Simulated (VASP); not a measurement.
# ZrPbO3 (P1) in VASP: settings compared

Aim: see how the results for ZrPbO3 move with the level of theory and the settings. Levels: LDA, PBE. Tasks: single point.

Program: VASP 6.6.1. These are calculated values, not measurements. Logs are shortened: lines on timing, memory, paths and dates and some standing lists are left out, and cuts for length are marked.

**1. The cell of the first run**

The typed cell holds 5 atoms: a = 4.495 Å, b = 4.346 Å, c = 3.398 Å, α = 89.37°, β = 95.63°, γ = 91.78°.

**2. Single point, LDA (atoms moved at random and the cell strained at random)**

The input, INCAR:

```
SYSTEM = ZrPbO3
PREC = Accurate ; ENCUT = 600
EDIFF = 1E-6 ; ISMEAR = 0
SIGMA = 0.05 ; LREAL = .FALSE.
LASPH = .TRUE. ; NELM = 120
ALGO = Normal ; ISIF = 2
LWAVE = .FALSE. ; LCHARG = .FALSE.
NBANDS = 30 ; GGA_COMPAT = .FALSE.
```

The input, KPOINTS:

```
Automatic mesh
0
G
  6 6 6
  0 0 0
```

The input, POSCAR:

```
ZrPbO3
1.0
    4.4900285067     -0.0680809421     -0.1897857452
   -0.0680809421      4.3451368962      0.0193011900
   -0.1897857452      0.0193011900      3.3930920371
Zr Pb O
1 1 3
Direct
   -0.0782563485     -0.0102246681      0.0072986598
    0.4944534616      0.3267857904      0.6331265545
    0.5805209299      0.0824315982      0.0286721461
   -0.0833467166      0.1453902572      0.4777505145
    0.0866286737      0.4556170222     -0.1468478750
```

Potentials or basis: VASP PAW LDA potentials, release 64 (Zr_sv, Pb_d, O).

Started as:

```console
$ cat potpaw_LDA.64/Zr_sv/POTCAR potpaw_LDA.64/Pb_d/POTCAR potpaw_LDA.64/O/POTCAR > POTCAR
$ mpirun -np 1 vasp_std > vasp.out
```

OUTCAR:

```text
SYSTEM = ZrPbO3
   PREC = Accurate
   ENCUT = 600
   EDIFF = 1E-6
   ISMEAR = 0
   LREAL = .FALSE.
   LASPH = .TRUE.
   NELM = 120
   ISIF = 2

 ion  position               nearest neighbor table
   1  0.922  0.990  0.007-   3 1.61   4 1.75   4 1.91   5 2.21   5 2.53   2 2.67   2 3.28   2 3.38
                             2 3.47   2 3.59
   2  0.494  0.327  0.633-   3 1.73   5 2.14   4 2.19   3 2.39   1 2.67   4 2.69   5 2.74   1 3.28
                             1 3.38   1 3.47   1 3.59
   3  0.581  0.082  0.029-   1 1.61   2 1.73   2 2.39
   4  0.917  0.145  0.478-   1 1.75   1 1.91   5 1.95   2 2.19   2 2.69
   5  0.087  0.456  0.853-   4 1.95   2 2.14   1 2.21   1 2.53   2 2.74

  LATTYP: Found a triclinic cell.
 ALAT       =     5.4872699310
 B/A-ratio  =     1.2695032119
 C/A-ratio  =     1.1215667228
 COS(alpha) =     0.0004514086
 COS(beta)  =     0.5808377280
 COS(gamma) =     0.7643676349

  Lattice vectors:

 A1 = (   0.1217048031,   4.3258357062,  -3.3737908471)
 A2 = (  -4.3683237036,   4.3939166483,  -3.1840051019)
 A3 = (   4.4219475646,   4.2770559541,  -0.1704845552)

Analysis of symmetry for initial positions (statically):
=====================================================================
 Subroutine PRICEL returns:
 Original cell was already a primitive cell.

 Routine SETGRP: Setting up the symmetry group for a
 triclinic supercell.

 Subroutine GETGRP returns: Found  1 space group operations
 (whereof  1 operations were pure point group operations)
 out of a pool of  2 trial point group operations.

The static configuration has the point symmetry C_1 .

Analysis of symmetry for dynamics (positions and initial velocities):
=====================================================================
 Subroutine PRICEL returns:
 Original cell was already a primitive cell.

 Routine SETGRP: Setting up the symmetry group for a
 triclinic supercell.

 Subroutine GETGRP returns: Found  1 space group operations
 (whereof  1 operations were pure point group operations)
 out of a pool of  2 trial point group operations.

The dynamic configuration has the point symmetry C_1 .

 Subroutine INISYM returns: Found  1 space group operations
 (whereof  1 operations are pure point group operations),
 and found     1 'primitive' translations

----------------------------------------------------------------------------------------
[... 98 lines left out ...]
   NELM   =    120;   NELMIN=  2; NELMDL= -5     # of ELM steps
   EDIFF  = 0.1E-05   stopping-criterion for ELM
   LREAL  =      F    real-space projection
   EDIFFG = 0.1E-04   stopping-criterion for IOM
   NSW    =      0    number of steps for IOM
   IBRION =     -1    ionic relax: 0-MD 1-quasi-New 2-CG
   NFREE  =      0    steps in history (QN), initial steepest desc. (CG)
   ISIF   =      2    stress and relaxation
   ISYM   =      2    0-nonsym 1-usesym 2-fastsym
   POTIM  = 0.5000    time-step for ionic-motion
   TEBEG  =    0.0;   TEEND  =   0.0 temperature during run
   PSTRESS=    0.0 pullay stress
   NELECT =      44.0000    total number of electrons
   NUPDOWN=      -1.0000    fix difference up-down
   EMIN   =  10.00;   EMAX   =-10.00  energy-range for DOS
   EFERMI =   0.00;   METHOD = LEGACY
   ISMEAR =     0;   SIGMA  =   0.05  broadening in eV -4-tet -1-fermi 0-gaus
   EFERMI_NEDOS =   21; number of points for ismear=-14 and -15
   IALGO  =     38    algorithm
   IMIX   =      4    mixing-type and parameters
     AMIX     =   0.40;   BMIX     =  1.00
     AMIX_MAG =   1.60;   BMIX_MAG =  1.00
  volume/ion in A,a.u.               =      13.21        89.11
  Fermi-wavevector in a.u.,A,eV,Ry     =   1.429956  2.702225 27.820844  2.044774
  Thomas-Fermi vector in A             =   2.549854
   LORBIT       =      0    0 simple, 1 ext, 2 COOP (PROOUT), +10 PAW based schemes
   GGA     = CA    functional components
   LHFCALC =     F    Hartree Fock is set to
   AEXX    =    0.0000 exact exchange contribution
   IVDW    =     0    specifies the selected vdW correction
   LEPSILON=     F    determine dielectric tensor
   LRPA    =     F    only Hartree local field effects (RPA)
 non-spin polarized calculation
 Gauss-broadening in eV      SIGMA  =   0.05
  energy-cutoff  :      600.00
  volume of cell :       66.03
 maximum number of plane-waves:      2222
   NGX = 17   NGY = 17   NGZ = 13

 number of electron      43.9999999 magnetization

 Free energy of the ion-electron system (eV)
  ---------------------------------------------------
  ext. energy  EPLUGINS =         0.00000000
  ---------------------------------------------------
  free energy    TOTEN  =       -31.20953910 eV

  energy without entropy =      -31.20953910  energy(sigma->0) =      -31.20953910

 E-fermi :   8.4626     XC(G=0): -11.5185

 val. band max:        8.1086338367   @ k =   0.5000   0.5000   0.5000
 cond. band min:       8.8100653424   @ k =   0.0000   0.3333   0.1667
 fundamental gap:      0.7014315057
 Fermi energy:         8.4625956196

 k-point     1 :       0.0000    0.0000    0.0000
  band No.  band energies     occupation
      1     -40.6092      2.00000
      2     -21.5192      2.00000
      3     -19.3283      2.00000
      4     -18.7952      2.00000
      5     -13.6249      2.00000
      6     -11.9581      2.00000
[... 781 lines left out ...]
     29      15.4986      0.00000
     30      16.4523      0.00000

 [... further k-points ...]

------------------------ aborting loop because EDIFF is reached ----------------------------------------

  FORCE on cell =-STRESS in cart. coord.  units (eV):
  Direction    XX          YY          ZZ          XY          YZ          ZX
  --------------------------------------------------------------------------------------
  -------------------------------------------------------------------------------------
  Total       40.2871298     17.8714235     46.3671747    -11.3617492     -4.3526364      6.6543400
  in kB      977.6149507    433.6712717   1125.1544437   -275.7063088   -105.6218795    161.4754460
  external PRESSURE =     845.4802220 kB  Pullay stress =       0.0000000 kB

 VOLUME and BASIS-vectors are now :
 -----------------------------------------------------------------------------
  energy-cutoff  :      600.00
  volume of cell :       66.03
      direct lattice vectors                 reciprocal lattice vectors
     4.490028507 -0.068080942 -0.189785745     0.223295028  0.003443263  0.012469970
    -0.068080942  4.345136896  0.019301190     0.003443263  0.230201258 -0.001116880
    -0.189785745  0.019301190  3.393092037     0.012469970 -0.001116880  0.295420274

 POSITION                                       TOTAL-FORCE (eV/Angst)
 -----------------------------------------------------------------------------------
      4.06989      4.23810     -0.13106        18.839377    -10.568416     -3.816090
      2.07770      1.39849      2.06072        -5.237479     14.017504    -12.022538
      2.59550      0.31921     -0.01130       -14.956536     -6.634848      8.837718
      4.01523      0.57856      1.44989         2.107858     -1.062701      2.427781
      0.19603      1.99029      2.88718        -0.753220      4.248461      4.573128
 -----------------------------------------------------------------------------------
    total drift:                               -0.001773     -0.000071     -0.000748

  FREE ENERGIE OF THE ION-ELECTRON SYSTEM (eV)
  ---------------------------------------------------
  free  energy   TOTEN  =       -31.2095390976 eV

  energy  without entropy=      -31.2095390976  energy(sigma->0) =      -31.20953910
```

OSZICAR:

```text
N       E                     dE             d eps       ncg     rms          rms(c)
DAV:   1     0.583066362484E+03    0.58307E+03   -0.24414E+04  6720   0.187E+03
DAV:   2     0.297420401282E+02   -0.55332E+03   -0.51887E+03  7334   0.520E+02
DAV:   3    -0.360086611845E+02   -0.65751E+02   -0.64149E+02  8474   0.181E+02
DAV:   4    -0.405075426792E+02   -0.44989E+01   -0.44802E+01 11184   0.391E+01
DAV:   5    -0.406153600897E+02   -0.10782E+00   -0.10777E+00  8312   0.582E+00    0.622E+01
DAV:   6    -0.314957226174E+02    0.91196E+01   -0.41715E+01  9604   0.641E+01    0.239E+01
DAV:   7    -0.314103851851E+02    0.85337E-01   -0.63572E+00  8948   0.181E+01    0.176E+01
DAV:   8    -0.312330367833E+02    0.17735E+00   -0.13850E+00 10174   0.101E+01    0.342E+00
DAV:   9    -0.312108347163E+02    0.22202E-01   -0.18384E-01 10020   0.337E+00    0.880E-01
DAV:  10    -0.312098441833E+02    0.99053E-03   -0.28786E-02  7882   0.130E+00    0.247E-01
DAV:  11    -0.312095153766E+02    0.32881E-03   -0.26765E-03  9078   0.435E-01    0.187E-01
DAV:  12    -0.312095432205E+02   -0.27844E-04   -0.52004E-04  8902   0.182E-01    0.436E-02
DAV:  13    -0.312095400861E+02    0.31344E-05   -0.38022E-05  9648   0.513E-02    0.133E-02
DAV:  14    -0.312095392708E+02    0.81527E-06   -0.14628E-05  9688   0.310E-02    0.490E-03
DAV:  15    -0.312095390976E+02    0.17324E-06   -0.21890E-06  5662   0.160E-02
   1 F= -.31209539E+02 E0= -.31209539E+02  d E =-.299862E-24
```

Wall time 4.9 min (1 thread of Oxide Virtual Turin-like, shared host); peak memory 0.31 GiB.

Results:

```
Free energy            : -31.2095 eV
Pressure               : 84.5 GPa
Largest force          : 21.936 eV/Å
Band gap on the k mesh : 0.70 eV (least direct gap 1.06 eV)
```

Forces in eV/Å, atoms in the order of the input:
```
Zr   18.839 -10.568  -3.816
Pb   -5.237  14.018 -12.023
O   -14.957  -6.635   8.838
O     2.108  -1.063   2.428
O    -0.753   4.248   4.573
```

Stress tensor (GPa, compression positive):
```
 97.76 -27.57  16.15
-27.57  43.37 -10.56
 16.15 -10.56 112.52
```

Caveat: the cell differs from its parent crystal (atoms moved at random and the cell strained at random); the stress differs along the axes, from 43 to 113 GPa; spin-orbit coupling is left out, which moves the levels of the heavy elements; forces of over 1 eV/Å act on the atoms, so gaps and moduli don't describe the material at rest. A k mesh can miss the band edges.

**3. Single point, PBE**

The input, INCAR:

```
PREC     = Accurate       # precision mode
ENCUT    = 600            # plane-wave cutoff, eV
EDIFF    = 1E-6           # SCF threshold, eV
ISMEAR   = -1             # smearing method
SIGMA    = 0.05           # smearing width, eV
LREAL    = False          # projectors in reciprocal space
LASPH    = True           # aspherical terms in the spheres
NELM     = 120            # most SCF steps
ALGO     = Normal         # electronic algorithm
ISIF     = 2              # what is computed and relaxed
LWAVE    = False          # write WAVECAR
LCHARG   = False          # write CHGCAR
GGA      = PE             # functional
NBANDS   = 30             # bands
GGA_COMPAT= False
```

The input, KPOINTS:

```
regular mesh
0
Gamma
  6 6 6
```

POSCAR is that of step 2.

Potentials or basis: VASP PAW PBE potentials, release 64 (Zr_sv, Pb_d, O).

Started as:

```console
$ cat potpaw_PBE.64/Zr_sv/POTCAR potpaw_PBE.64/Pb_d/POTCAR potpaw_PBE.64/O/POTCAR > POTCAR
$ mpirun -np 1 vasp_std > vasp.out
```

Run time: 4.3 min. Hardware: 1 thread of Oxide Virtual Turin-like, shared host; peak memory 0.34 GiB.

It converged, with:

```
Free energy            : -26.0868 eV
Pressure               : 95.7 GPa
Largest force          : 22.706 eV/Å
Band gap on the k mesh : 0.79 eV (least direct gap 1.15 eV)
```

Forces on the atoms (eV/Å):
```
Zr   19.366 -11.232  -3.787
Pb   -5.389  14.737 -12.519
O   -15.498  -7.089   9.176
O     2.316  -1.102   2.356
O    -0.795   4.686   4.773
```

Stress tensor (GPa, compression positive):
```
109.59 -29.00  15.94
-29.00  52.37 -10.60
 15.94 -10.60 125.19
```

Levels at points of the mesh, in eV from the valence-band top:
```csv
k point,band 19,band 20,band 21,band 22,band 23,band 24,band 25,band 26
"(0.00, 0.00, 0.00)",-4.43,-2.61,-2.20,-0.68,1.51,3.08,4.19,5.00
"(0.50, 0.00, 0.00)",-4.15,-2.53,-1.25,-0.01,1.31,3.52,4.31,5.14
"(0.00, 0.50, 0.00)",-3.91,-3.22,-1.67,-0.55,0.82,3.24,3.64,4.57
"(0.50, 0.50, 0.00)",-4.01,-2.99,-0.62,-0.16,1.81,3.12,3.61,4.57
"(0.00, 0.00, 0.50)",-3.73,-2.74,-1.73,-0.85,1.51,2.29,3.68,4.90
"(0.50, 0.00, 0.50)",-3.52,-3.13,-1.45,-0.60,2.37,2.77,3.33,3.71
"(0.00, 0.50, 0.50)",-3.57,-2.68,-1.71,-0.91,1.33,2.88,3.87,4.32
"(0.50, 0.50, 0.50)",-3.66,-3.08,-1.48,0.00,2.17,2.39,3.38,4.07
```

Caveat: the stress differs along the axes, from 52 to 125 GPa; spin-orbit coupling is left out, which moves the levels of the heavy elements; forces of over 1 eV/Å act on the atoms, so gaps and moduli don't describe the material at rest. A k mesh can miss the band edges.
